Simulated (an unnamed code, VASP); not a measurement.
## Cross-check of KCaCl3 between VASP and the unnamed code

Wanted: the spread between two codes on one cell, functional and k mesh. The cell is taken from a series of runs on this material, whose earlier steps may have relaxed, scaled, displaced or heated it; both programs get it as it stands.

Calculated with the unnamed code; plane waves, with VASP 6.6.1 beside it; PBEsol.

## 1. Starting point

The structure is cubic, space group Pm-3m (No. 221). Conventional cell: a = 5.394 Å, b = 5.394 Å, c = 5.394 Å, α = 90.00°, β = 90.00°, γ = 90.00°. Nearest to K lie 12 Cl at 3.81 Å. Nearest to Ca lie 6 Cl at 2.70 Å. Cl has 2 Ca at 2.70 Å and 4 K at 3.81 Å nearest. Farther neighbours and most contacts between anions are not listed.

As a file:

```cif
data_structure
_symmetry_space_group_name_H-M 'Pm-3m'
_symmetry_Int_Tables_number 221
_cell_length_a 5.3935
_cell_length_b 5.3935
_cell_length_c 5.3935
_cell_angle_alpha 90.000
_cell_angle_beta 90.000
_cell_angle_gamma 90.000
_cell_volume 156.90
loop_
_atom_site_label
_atom_site_type_symbol
_atom_site_symmetry_multiplicity
_atom_site_Wyckoff_symbol
_atom_site_fract_x
_atom_site_fract_y
_atom_site_fract_z
_atom_site_occupancy
K1 K 1 a 0.00000 0.00000 0.00000 1
Ca1 Ca 1 b 0.50000 0.50000 0.50000 1
Cl1 Cl 3 c 0.00000 0.50000 0.50000 1
```

## 2. VASP: dielectric response, PBEsol

The response to a field tests empty states and converges slowly with the mesh.

Lines of VASP's logs that name or quote its potential files are left out.

File INCAR:

```
SYSTEM = KCaCl3
PREC = Accurate
ENCUT = 400
EDIFF = 1E-08
NELM = 120
ISMEAR = 0
SIGMA = 0.01
LREAL = .FALSE.
ALGO = Normal
GGA = PS
NBANDS = 26
LORBIT = 11
LWAVE = .FALSE.
LCHARG = .FALSE.
ISIF = 2
LEPSILON = .TRUE.
LASPH = .TRUE.
GGA_COMPAT = .FALSE.
KPAR = 2
```

File POSCAR:

```
KCaCl3
1.0
    5.3935230000      0.0000000000      0.0000000000
    0.0000000000      5.3935230000      0.0000000000
    0.0000000000      0.0000000000      5.3935230000
K Ca Cl
1 1 3
Direct
    0.0000000000      0.0000000000      0.0000000000
    0.5000000000      0.5000000000      0.5000000000
    0.0000000000      0.5000000000      0.5000000000
    0.5000000000      0.0000000000      0.5000000000
    0.5000000000      0.5000000000      0.0000000000
```

File KPOINTS:

```
Automatic mesh
0
Gamma
4 4 4
0 0 0
```

PAW data sets: K_sv, Ca_sv and Cl (PBE family, release 64).

Command:

```
> mpirun -np 2 vasp_std
```

Numbers of over 12 decimals in the logs are rounded to 6 here.

The program printed:

```text
[banner, memory and clock lines left out]
running    2 mpi-ranks, on    1 nodes
 distrk:  each k-point on    1 cores,    2 groups
 distr:  one band on    1 cores,    1 groups

 POSCAR found type information on POSCAR K CaCl
 POSCAR found :  3 types and       5 ions
|                                                                             |
|               ----> ADVICE to this user running VASP <----                  |
|                                                                             |
|     You enforced a specific xc type in the INCAR file but a different       |
|     [... a line on the potential file left out ...]
|     I HOPE YOU KNOW WHAT YOU ARE DOING!                                     |
|                                                                             |

 LDA part: xc-table for (Slater+PW92), standard interpolation
 POSCAR, INCAR and KPOINTS ok, starting setup
 FFT: planning ... GRIDC
 FFT: planning ... GRID_SOFT
 FFT: planning ... GRID
 WAVECAR not read
 entering main loop
       N       E                     dE             d eps       ncg     rms          rms(c)
DAV:   1     0.303710068908E+03    0.30371E+03   -0.16481E+04   520   0.113E+03
DAV:   2     0.394563284456E+01   -0.29976E+03   -0.29548E+03   668   0.310E+02
DAV:   3    -0.200454261272E+02   -0.23991E+02   -0.23939E+02   768   0.830E+01
DAV:   4    -0.207362228417E+02   -0.69080E+00   -0.68957E+00   880   0.125E+01
DAV:   5    -0.207632446430E+02   -0.27022E-01   -0.27019E-01   756   0.135E+00    0.497E+00
DAV:   6    -0.203023086321E+02    0.46094E+00   -0.93997E-01   642   0.375E+00    0.336E+00
DAV:   7    -0.202137227592E+02    0.88586E-01   -0.32642E-01   774   0.249E+00    0.155E+00
DAV:   8    -0.202066529493E+02    0.70698E-02   -0.54826E-02   790   0.139E+00    0.248E-01
DAV:   9    -0.202071075223E+02   -0.45457E-03   -0.64712E-03   772   0.465E-01    0.124E-01
DAV:  10    -0.202073234144E+02   -0.21589E-03   -0.10722E-03   716   0.189E-01    0.380E-02
DAV:  11    -0.202073232578E+02    0.15660E-06   -0.17799E-04   788   0.818E-02    0.953E-03
DAV:  12    -0.202073265897E+02   -0.33319E-05   -0.11744E-05   790   0.199E-02    0.499E-03
DAV:  13    -0.202073278056E+02   -0.12159E-05   -0.18871E-06   668   0.874E-03    0.122E-03
DAV:  14    -0.202073279656E+02   -0.16000E-06   -0.23562E-07   734   0.223E-03    0.562E-04
DAV:  15    -0.202073279627E+02    0.29145E-08   -0.21049E-08   638   0.838E-04
   1 F= -.20207328E+02 E0= -.20207328E+02  d E =-.581625-125
 Linear response reoptimize wavefunctions to high precision
DAV:   1    -0.202073279701E+02   -0.74397E-08   -0.12069E-09   500   0.221E-04
DAV:   2    -0.202073279700E+02    0.61391E-10   -0.27926E-10   402   0.849E-05
 Linear response G [H, r] |phi>, progress :
  Direction:   1
       N       E                     dE             d eps       ncg     rms
RMM:   1    -0.136710344484E+03   -0.13671E+03    0.86055E+02  1024   0.146E+02
RMM:   2    -0.128154670765E+03    0.85557E+01   -0.33989E+01   915   0.290E+01
RMM:   3    -0.128936684849E+03   -0.78201E+00   -0.58936E+00  1101   0.859E+00
RMM:   4    -0.129108694042E+03   -0.17201E+00   -0.10996E+00  1155   0.263E+00
RMM:   5    -0.129159622414E+03   -0.50928E-01   -0.30237E-01  1175   0.120E+00
RMM:   6    -0.129172707732E+03   -0.13085E-01   -0.89512E-02  1226   0.605E-01
RMM:   7    -0.129176199665E+03   -0.34919E-02   -0.47004E-02  1254   0.325E-01
RMM:   8    -0.129177343998E+03   -0.11443E-02   -0.86339E-03  1265   0.182E-01
RMM:   9    -0.129177826714E+03   -0.48272E-03   -0.14028E-02  1254   0.103E-01
RMM:  10    -0.129177957123E+03   -0.13041E-03    0.27237E-03  1245   0.631E-02
RMM:  11    -0.129178031075E+03   -0.73952E-04   -0.11367E-02  1234   0.392E-02
RMM:  12    -0.129178053487E+03   -0.22412E-04    0.18869E-03  1229   0.268E-02
RMM:  13    -0.129178069094E+03   -0.15607E-04   -0.60040E-03  1225   0.186E-02
RMM:  14    -0.129178074451E+03   -0.53577E-05    0.10469E-03  1221   0.137E-02
RMM:  15    -0.129178077783E+03   -0.33318E-05   -0.27798E-03  1224   0.107E-02
RMM:  16    -0.129178078998E+03   -0.12151E-05   -0.15305E-03  1212   0.860E-03
RMM:  17    -0.129178079800E+03   -0.80130E-06   -0.17578E-03  1211   0.735E-03
RMM:  18    -0.129178080148E+03   -0.34869E-06   -0.11961E-03  1186   0.653E-03
RMM:  19    -0.129178080215E+03   -0.66668E-07   -0.13269E-03  1182   0.604E-03
RMM:  20    -0.129178080132E+03    0.82824E-07   -0.12431E-03  1190   0.572E-03
RMM:  21    -0.129178080061E+03    0.71442E-07   -0.13917E-03  1177   0.554E-03
RMM:  22    -0.129178080139E+03   -0.78257E-07   -0.13155E-03  1182   0.543E-03
RMM:  23    -0.129178080168E+03   -0.29292E-07   -0.13196E-03  1191   0.536E-03
 Linear response G [H, r] |phi>, progress :
  Direction:   2
       N       E                     dE             d eps       ncg     rms
[...]
RMM:  17    -0.825131497191E+00   -0.62097E-08    0.50160E-07   999   0.709E-04
RMM:  18    -0.825131500051E+00   -0.28598E-08   -0.16321E-06   982   0.638E-04
RMM:  19    -0.825131502150E+00   -0.20987E-08    0.19978E-07   968   0.589E-04
RMM:  20    -0.825131502771E+00   -0.62137E-09   -0.16796E-07   939   0.556E-04
RMM:  21    -0.825131503436E+00   -0.66448E-09    0.41485E-07   926   0.532E-04
RMM:  22    -0.825131503500E+00   -0.64689E-10   -0.11301E-06   920   0.517E-04
[...]
RMM:   1    -0.776729328134E+00   -0.77673E+00   -0.21004E+00  1863   0.495E+00
RMM:   2    -0.797392003722E+00   -0.20663E-01   -0.84718E-02  1809   0.106E+00    0.202E+00
RMM:   3    -0.706176684214E+00    0.91215E-01   -0.21862E-01  1575   0.191E+00    0.929E-01
RMM:   4    -0.726908898532E+00   -0.20732E-01   -0.13429E-01  1750   0.143E+00    0.339E-01
RMM:   5    -0.760158887746E+00   -0.33250E-01   -0.15286E-02  1788   0.574E-01    0.882E-02
RMM:   6    -0.759627202082E+00    0.53169E-03   -0.44357E-03  1946   0.237E-01    0.467E-02
RMM:   7    -0.761057203665E+00   -0.14300E-02   -0.11521E-03  2002   0.107E-01    0.334E-02
RMM:   8    -0.762473305635E+00   -0.14161E-02   -0.42077E-04  1933   0.614E-02    0.117E-02
RMM:   9    -0.762614259965E+00   -0.14095E-03   -0.19256E-04  1967   0.370E-02    0.240E-03
RMM:  10    -0.762658303415E+00   -0.44043E-04   -0.88062E-05  2124   0.200E-02    0.277E-03
RMM:  11    -0.762678129387E+00   -0.19826E-04   -0.31745E-05  2037   0.125E-02    0.170E-03
RMM:  12    -0.762691669855E+00   -0.13540E-04   -0.39278E-05  2145   0.824E-03    0.142E-03
RMM:  13    -0.762692876043E+00   -0.12062E-05   -0.20293E-05  2096   0.622E-03    0.485E-04
RMM:  14    -0.762682016577E+00    0.10859E-04   -0.41962E-06  2086   0.428E-03    0.675E-04
[...]
RMM:  21    -0.762701542269E+00   -0.29661E-05   -0.17492E-06  1968   0.942E-04    0.358E-04
RMM:  22    -0.762702751063E+00   -0.12088E-05   -0.67159E-07  1885   0.797E-04    0.246E-04
RMM:  23    -0.762704344843E+00   -0.15938E-05   -0.14613E-06  1887   0.705E-04    0.109E-04
RMM:  24    -0.762704506687E+00   -0.16184E-06   -0.26694E-07  1634   0.609E-04    0.859E-05
RMM:  25    -0.762704630914E+00   -0.12423E-06   -0.10050E-06  1579   0.546E-04    0.637E-05
RMM:  26    -0.762704752685E+00   -0.12177E-06   -0.34903E-07  1498   0.502E-04    0.591E-05
RMM:  27    -0.762704784857E+00   -0.32172E-07   -0.60874E-07  1408   0.460E-04    0.636E-05
RMM:  28    -0.762704835991E+00   -0.51134E-07   -0.20859E-08  1444   0.437E-04    0.699E-05
 change of polarisation eV/A/(eV/A) component  1 :     1.372    -0.062    -0.057
 dielectric tensor                  component  1 :     2.583    -0.071    -0.066
 Linear response to external field, progress :
  Direction:   2
       N       E                     dE             d eps       ncg     rms          rms(c)
RMM:   1    -0.776600657864E+00   -0.77660E+00   -0.20991E+00  1864   0.496E+00
RMM:   2    -0.797393441172E+00   -0.20793E-01   -0.84692E-02  1809   0.106E+00    0.202E+00
RMM:   3    -0.706204466949E+00    0.91189E-01   -0.21917E-01  1573   0.191E+00    0.928E-01
RMM:   4    -0.726967578419E+00   -0.20763E-01   -0.13622E-01  1749   0.143E+00    0.339E-01
RMM:   5    -0.760180734022E+00   -0.33213E-01   -0.15630E-02  1786   0.580E-01    0.911E-02
RMM:   6    -0.759642208997E+00    0.53853E-03   -0.46311E-03  1945   0.243E-01    0.467E-02
RMM:   7    -0.761051058030E+00   -0.14088E-02   -0.14064E-03  2002   0.110E-01    0.344E-02
RMM:   8    -0.762434528744E+00   -0.13835E-02   -0.45008E-04  1935   0.630E-02    0.129E-02
RMM:   9    -0.762609024305E+00   -0.17450E-03   -0.26594E-04  1953   0.386E-02    0.241E-03
RMM:  10    -0.762657395516E+00   -0.48371E-04   -0.16937E-04  2115   0.207E-02    0.294E-03
RMM:  11    -0.762677257832E+00   -0.19862E-04   -0.50457E-05  2036   0.128E-02    0.172E-03
RMM:  12    -0.762691059438E+00   -0.13802E-04   -0.34029E-05  2129   0.848E-03    0.144E-03
RMM:  13    -0.762691037729E+00    0.21709E-07   -0.17365E-05  2087   0.636E-03    0.425E-04
RMM:  14    -0.762680604857E+00    0.10433E-04   -0.14403E-05  2091   0.439E-03    0.690E-04
RMM:  15    -0.762684025798E+00   -0.34209E-05   -0.55708E-06  2120   0.343E-03    0.558E-04
RMM:  16    -0.762682328009E+00    0.16978E-05   -0.58610E-06  2008   0.258E-03    0.123E-03
RMM:  17    -0.762693014826E+00   -0.10687E-04   -0.25948E-06  1980   0.218E-03    0.782E-04
RMM:  18    -0.762694252618E+00   -0.12378E-05   -0.32730E-06  2008   0.162E-03    0.801E-04
RMM:  19    -0.762695049037E+00   -0.79642E-06   -0.19870E-06  1813   0.132E-03    0.789E-04
RMM:  20    -0.762697135800E+00   -0.20868E-05   -0.18580E-06  1894   0.112E-03    0.670E-04
 change of polarisation eV/A/(eV/A) component  2 :    -0.062     1.372    -0.057
 dielectric tensor                  component  2 :    -0.071     2.583    -0.066
 Linear response to external field, progress :
  Direction:   3
       N       E                     dE             d eps       ncg     rms          rms(c)
RMM:   1    -0.776650464238E+00   -0.77665E+00   -0.20996E+00  1852   0.494E+00
RMM:   2    -0.797374475933E+00   -0.20724E-01   -0.84704E-02  1804   0.105E+00    0.202E+00
RMM:   3    -0.706085155913E+00    0.91289E-01   -0.21779E-01  1563   0.191E+00    0.929E-01
RMM:   4    -0.726784352899E+00   -0.20699E-01   -0.13228E-01  1742   0.142E+00    0.339E-01
RMM:   5    -0.760278045956E+00   -0.33494E-01   -0.15243E-02  1794   0.570E-01    0.874E-02
RMM:   6    -0.759610767046E+00    0.66728E-03   -0.43285E-03  1938   0.229E-01    0.466E-02
RMM:   7    -0.761054294983E+00   -0.14435E-02   -0.15299E-03  1996   0.104E-01    0.328E-02
RMM:   8    -0.762459338118E+00   -0.14050E-02   -0.57770E-04  1923   0.597E-02    0.105E-02
RMM:   9    -0.762616931779E+00   -0.15759E-03   -0.25998E-04  1990   0.350E-02    0.244E-03
RMM:  10    -0.762665831510E+00   -0.48900E-04   -0.17530E-04  2117   0.193E-02    0.263E-03
RMM:  11    -0.762680671826E+00   -0.14840E-04   -0.69786E-05  2051   0.122E-02    0.168E-03
RMM:  12    -0.762692501007E+00   -0.11829E-04   -0.52652E-05  2137   0.794E-03    0.146E-03
RMM:  13    -0.762696162788E+00   -0.36618E-05   -0.26369E-05  2076   0.607E-03    0.566E-04
RMM:  14    -0.762683419148E+00    0.12744E-04   -0.17423E-05  2093   0.424E-03    0.700E-04
RMM:  15    -0.762687468666E+00   -0.40495E-05   -0.11703E-05  2098   0.329E-03    0.482E-04
RMM:  16    -0.762685926703E+00    0.15420E-05   -0.10943E-05  2012   0.246E-03    0.110E-03
RMM:  17    -0.762694471716E+00   -0.85450E-05   -0.90976E-06  2010   0.207E-03    0.772E-04
RMM:  18    -0.762695432408E+00   -0.96069E-06   -0.50594E-06  2008   0.155E-03    0.811E-04
RMM:  19    -0.762696106599E+00   -0.67419E-06   -0.57134E-06  1834   0.127E-03    0.777E-04
RMM:  20    -0.762697769551E+00   -0.16630E-05   -0.31779E-06  1893   0.107E-03    0.699E-04
 change of polarisation eV/A/(eV/A) component  3 :    -0.029    -0.090     1.372
 dielectric tensor                  component  3 :    -0.034    -0.104     2.583
 Born effective charges drift removed
```

From OUTCAR (step 2):

```text
ion  position               nearest neighbor table
   1  0.000  0.000  0.000-
   2  0.500  0.500  0.500-   3 2.70   4 2.70   5 2.70   5 2.70   4 2.70   3 2.70
   3  0.000  0.500  0.500-   2 2.70   2 2.70
   4  0.500  0.000  0.500-   2 2.70   2 2.70
   5  0.500  0.500  0.000-   2 2.70   2 2.70

  LATTYP: Found a simple cubic cell.
 ALAT       =     5.3935230000

 Subroutine GETGRP returns: Found 48 space group operations
 (whereof 48 operations were pure point group operations)

The static configuration has the point symmetry O_h .

 Found     10 irreducible k-points:

   k-points           NKPTS =     10   k-points in BZ     NKDIM =     10   number of bands    NBANDS=     26

   dimension x,y,z NGX =    36 NGY =   36 NGZ =   36
   dimension x,y,z NGXF=    72 NGYF=   72 NGZF=   72

   ENCUT  =  400.0 eV  29.40 Ry    5.42 a.u.   8.80  8.80  8.80*2*pi/ulx,y,z

   NELECT =      40.0000    total number of electrons

 k-points in reciprocal lattice and weights: Automatic mesh
   0.00000000  0.00000000  0.00000000       0.016
   0.25000000  0.00000000  0.00000000       0.094
   0.50000000  0.00000000  0.00000000       0.047
   0.25000000  0.25000000  0.00000000       0.188
   0.50000000  0.25000000  0.00000000       0.188
   0.50000000  0.50000000  0.00000000       0.047
   0.25000000  0.25000000  0.25000000       0.125
   0.50000000  0.25000000  0.25000000       0.188
   0.50000000  0.50000000  0.25000000       0.094
   0.50000000  0.50000000  0.50000000       0.016

 average (electrostatic) potential at core
       1 -36.6413       2 -47.9011       3 -94.3356       4 -94.3356       5 -94.3356

  Total       -1.0956548     -1.0956548     -1.0956548     -0.0000000      0.0000000      0.0000000
  in kB      -11.1883677    -11.1883677    -11.1883677     -0.0000000      0.0000000      0.0000000
  external PRESSURE =     -11.1883677 kB  Pullay stress =       0.0000000 kB

  energy-cutoff  :      400.00
  volume of cell :      156.90
      direct lattice vectors                 reciprocal lattice vectors
     5.393523000  0.000000000  0.000000000     0.185407571  0.000000000  0.000000000
     0.000000000  5.393523000  0.000000000     0.000000000  0.185407571  0.000000000
     0.000000000  0.000000000  5.393523000     0.000000000  0.000000000  0.185407571

 POSITION                                       TOTAL-FORCE (eV/Angst)
 -----------------------------------------------------------------------------------
      0.00000      0.00000      0.00000         0.000000      0.000000      0.000000
      2.69676      2.69676      2.69676         0.000000      0.000000      0.000000
      0.00000      2.69676      2.69676         0.000000      0.000000      0.000000
      2.69676      0.00000      2.69676         0.000000      0.000000      0.000000
      2.69676      2.69676      0.00000         0.000000      0.000000      0.000000
 -----------------------------------------------------------------------------------
    total drift:                                0.000000      0.000000      0.000000

 MACROSCOPIC STATIC DIELECTRIC TENSOR (including local field effects in DFT)
 ------------------------------------------------------
           2.582854     0.000000    -0.000000
          -0.000000     2.582854     0.000000
           0.000000     0.000000     2.582854
 ------------------------------------------------------

 PIEZOELECTRIC TENSOR (including local field effects)  for field in x, y, z        (C/m^2)
          XX          YY          ZZ          XY          YZ          ZX
  --------------------------------------------------------------------------------
  x     0.00000     0.00000     0.00000     0.00000     0.00000     0.00000
  y     0.00000     0.00000     0.00000     0.00000     0.00000     0.00000
  z     0.00000     0.00000     0.00000     0.00000     0.00000     0.00000

 BORN EFFECTIVE CHARGES (including local field effects) (in |e|, cummulative output)
 ---------------------------------------------------------------------------------
 ion    1
    1     1.27849    -0.00000    -0.00000
    2    -0.00000     1.27849     0.00000
    3     0.00000    -0.00000     1.27849
 ion    2
    1     2.40779     0.00000    -0.00000
    2     0.00000     2.40779     0.00000
    3    -0.00000     0.00000     2.40779
 ion    3
    1    -1.96253     0.00000    -0.00000
    2    -0.00000    -0.86188     0.00000
    3    -0.00000     0.00000    -0.86188
 ion    4
    1    -0.86188    -0.00000     0.00000
    2    -0.00000    -1.96253     0.00000
    3     0.00000    -0.00000    -0.86188
 ion    5
    1    -0.86188     0.00000    -0.00000
    2     0.00000    -0.86188    -0.00000
    3     0.00000     0.00000    -1.96253
```

[end of part 1 of 2]

[Lines on the potential files, build, host, timing and source positions are cut from VASP's logs without a mark.]

[Logs are printed without paths, hosts, clocks, repeated set-up lines and the standing remarks that a program may print on its own settings, such as how far it seeks lower states.]

[Hosts, paths, dates, database ids (printed as entryN), source tags and the programs' standing remarks are cut or masked in the printed files.]

[VASP runs that did not converge can be left out without a line of their own.]
